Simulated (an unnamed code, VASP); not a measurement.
# Cross-check of LaNiC2 between VASP and the unnamed code, part 2 of 2

Aim: how closely do two programs agree when they are given the same cell, functional and k mesh? The cell is taken from a series of runs on this material, whose earlier steps may have relaxed, scaled, displaced or heated it; both programs get it as it stands.

VASP 6.6.1 and the unnamed code.

So far: Set-up; the unnamed code: relaxation of cell and atoms, LDA; VASP: relaxation of cell and atoms, LDA.

## 3. VASP: relaxation of cell and atoms, LDA (continued)

Level of this step: LDA, no spin polarisation; plane waves and PAW (La, Ni, C) (VASP).

Numbers of over 12 decimals in the logs are rounded to 6 here.

Parts of OUTCAR (step 3):

```text
ion  position               nearest neighbor table
   1  0.000  0.001  0.001-   3 2.75   4 2.75   3 2.75   4 2.75   4 2.78   3 2.78   4 2.78   3 2.78
                             2 3.04   2 3.04   2 3.06   2 3.06   2 3.06   2 3.06
   2  0.500  0.612  0.612-   4 1.93   3 1.93   3 1.97   4 1.97   1 3.04   1 3.04   1 3.06   1 3.06
                             1 3.06   1 3.06
   3  0.500  0.452  0.150-   4 1.36   2 1.93   2 1.97   1 2.75   1 2.75   1 2.78   1 2.78
   4  0.500  0.150  0.452-   3 1.36   2 1.93   2 1.97   1 2.75   1 2.75   1 2.78   1 2.78

  LATTYP: Found a base centered orthorhombic cell.
 ALAT       =     4.4908060000
 B/A-ratio  =     1.3300725972
 C/A-ratio  =     0.8749854703

 Subroutine GETGRP returns: Found  4 space group operations
 (whereof  4 operations were pure point group operations)

The static configuration has the point symmetry C_2v.

 Found    456 irreducible k-points:

   k-points           NKPTS =    456   k-points in BZ     NKDIM =    456   number of bands    NBANDS=     20

   dimension x,y,z NGX =    32 NGY =   30 NGZ =   30
   dimension x,y,z NGXF=    64 NGYF=   60 NGZF=   60

   ENCUT  =  600.0 eV  44.10 Ry    6.64 a.u.   7.85  7.46  7.46*2*pi/ulx,y,z

   NELECT =      29.0000    total number of electrons

 k-points in reciprocal lattice and weights: Automatic mesh
   0.00000000  0.00000000  0.00000000       0.000
   0.07142857  0.00000000  0.00000000       0.001
   0.14285714  0.00000000  0.00000000       0.001
   0.21428571  0.00000000  0.00000000       0.001
   0.28571429  0.00000000  0.00000000       0.001
   0.35714286  0.00000000  0.00000000       0.001
   0.42857143  0.00000000  0.00000000       0.001
   0.50000000  0.00000000  0.00000000       0.000
   0.00000000  0.07142857  0.00000000       0.001
[...]
0.42857143  0.50000000  0.50000000       0.001
   0.50000000  0.50000000  0.50000000       0.000

 average (electrostatic) potential at core
       1 -93.8633       2 -82.3107       3 -49.8105       4 -49.8105

 E-fermi :   9.6047

 k-point     1 :       0.0000    0.0000    0.0000
  band No.  band energies     occupation
    ...
     10       6.1607      2.00000
     11       6.8310      2.00000
     12       7.2148      2.00000
     13       7.7773      1.99999
     14       8.5773      1.99788
     15       9.9161      0.22294
     16      10.1356      0.05646
     17      10.4560      0.00684
     18      11.7046      0.00000
     19      12.1365      0.00000
    ...

 k-point     2 :       0.0714    0.0000    0.0000
  band No.  band energies     occupation
    ...
     10       6.3193      2.00000
     11       6.8242      2.00000
     12       7.2041      2.00000
     13       7.7324      1.99999
     14       8.5891      1.99771
     15       9.9612      0.17001
     16      10.0804      0.08053
     17      10.3889      0.01067
     18      11.6940      0.00000
     19      12.1358      0.00000
    ...

 k-point     3 :       0.1429    0.0000    0.0000
  band No.  band energies     occupation
    ...
     10       6.5807      2.00000
     11       6.8015      2.00000
     12       7.1776      2.00000
     13       7.6145      2.00000
     14       8.6228      1.99713
     15       9.9593      0.17197
     16      10.0878      0.07679
     17      10.1917      0.03918
     18      11.6579      0.00000
     19      12.1353      0.00000
    ...

  Total        0.0127576      0.0061530     -0.0001599      0.0000000      0.0000000      0.0000000
  in kB        0.3878997      0.1870836     -0.0048630      0.0000000      0.0000000      0.0000000
  external PRESSURE =       0.1900401 kB  Pullay stress =       0.0000000 kB

  energy-cutoff  :      600.00
  volume of cell :       52.69
      direct lattice vectors                 reciprocal lattice vectors
     3.919028062  0.000000000  0.000000000     0.255165307  0.000000000  0.000000000
     0.000000000  2.244248278  2.995568479     0.000000000  0.222791749  0.166913227
     0.000000000 -2.244248278  2.995568479     0.000000000 -0.222791749  0.166913227

 POSITION                                       TOTAL-FORCE (eV/Angst)
 -----------------------------------------------------------------------------------
      0.00000      0.00000      5.99074         0.000000      0.000000     -0.002960
      1.95951      0.00000      3.66565         0.000000      0.000000     -0.000373
      1.95951      0.67788      1.80699         0.000000      0.002453      0.001667
      1.95951     -0.67788      1.80699         0.000000     -0.002453      0.001667
 -----------------------------------------------------------------------------------
    total drift:                                0.000000      0.000000      0.000167

  FREE ENERGIE OF THE ION-ELECTRON SYSTEM (eV)
  ---------------------------------------------------
  free  energy   TOTEN  =       -33.6905354913 eV

  energy  without entropy=      -33.5616400937  energy(sigma->0) =      -33.62608779

 reached required accuracy - stopping structural energy minimisation

 total charge
# of ion       s       p       d       f       tot
--------------------------------------------------
    1        2.038   5.660   0.788   0.193   8.680
    2        0.542   0.714   8.433   0.000   9.690
    3        0.870   1.602   0.000   0.000   2.472
    4        0.870   1.602   0.000   0.000   2.472
--------------------------------------------------
tot          4.320   9.578   9.222   0.193  23.313

[... 3 further parts left out ...]
```

CONTCAR:

```
LaNiC2
   1.00000000000000
     3.9190280623156921    0.0000000000000000    0.0000000000000000
     0.0000000000000000    2.2442482783103048    2.9955684785348131
     0.0000000000000000   -2.2442482783103048    2.9955684785348131
  La              Ni              C
     1     1     2
Direct
     0.0000000000000000    0.9999337832507990    0.9999337832507990
     0.5000000000000000    0.6118451564159136    0.6118451564159136
     0.5000000000000000    0.4526358853139175    0.1505838239193697
     0.5000000000000000    0.1505838239193697    0.4526358853139175
```

This run has no spin polarisation, so a moment on Ni, if there is one, isn't seen. Its electron count is odd, so without a moment it is a metal by construction.

## 4. Comparison

Known differences besides the potentials themselves: the data sets hold 37 valence electrons in the unnamed code (on its PAW soft_1 files) and 29 in VASP; the cutoff is 420 eV in the unnamed code and 600 eV in VASP; VASP's log shows a relativistic correction to its local exchange, the unnamed code's none; the unnamed code adds a Pulay correction to the stress that steers its cell, VASP none. Total energies have different zeros and are not compared.

Compared:

| quantity | unnamed code | VASP | difference |
| --- | --- | --- | --- |
| volume (Å³) | 52.74 | 52.69 | +0.08 % |
| edge a after relaxation, in the typed setting (Å) | 3.929 | 3.919 | +0.25 % |
| edge b after relaxation, in the typed setting (Å) | 3.739 | 3.743 | -0.10 % |

## 5. Outcome

| Property | Result |
| --- | --- |
| difference in edge a after relaxation, in the typed setting (relaxation of cell and atoms, LDA) | 0.25 % |

The difference in edge a after relaxation, in the typed setting is 0.25 % (relaxation of cell and atoms, LDA), within the 1.2 % picked in this series as the mark of a large difference, as far as the stopping tolerances let one tell. The data sets hold unlike numbers of valence electrons (37 in the unnamed code and 29 in VASP), so part of the differences may come from the potentials. How closely two codes agree says nothing of how well the functional describes the real material.

Measured cost of the runs behind these results (cell relaxation, LDA, LaNiC2, 4 atoms, k-mesh 14×14×14), on shared hosts:

| program | cutoff | hardware | wall time |
| --- | --- | --- | --- |
| VASP | 600 eV | 2 MPI ranks of Intel Xeon Platinum 8481C at 2.70GHz (Sapphire Rapids) | not given |
| unnamed code | 420 eV | 4 threads of Intel Xeon at 2.50GHz (Skylake/Cascade Lake) | 7.1 min |

[Lines on the potential files, build, host, timing and source positions are cut from VASP's logs without a mark.]

[Logs are printed without paths, hosts, clocks, repeated set-up lines and the standing remarks that a program may print on its own settings, such as how far it seeks lower states.]

[Hosts, paths, dates, database ids (printed as entryN), source tags and the programs' standing remarks are cut or masked in the printed files.]

[VASP runs that did not converge can be left out without a line of their own.]
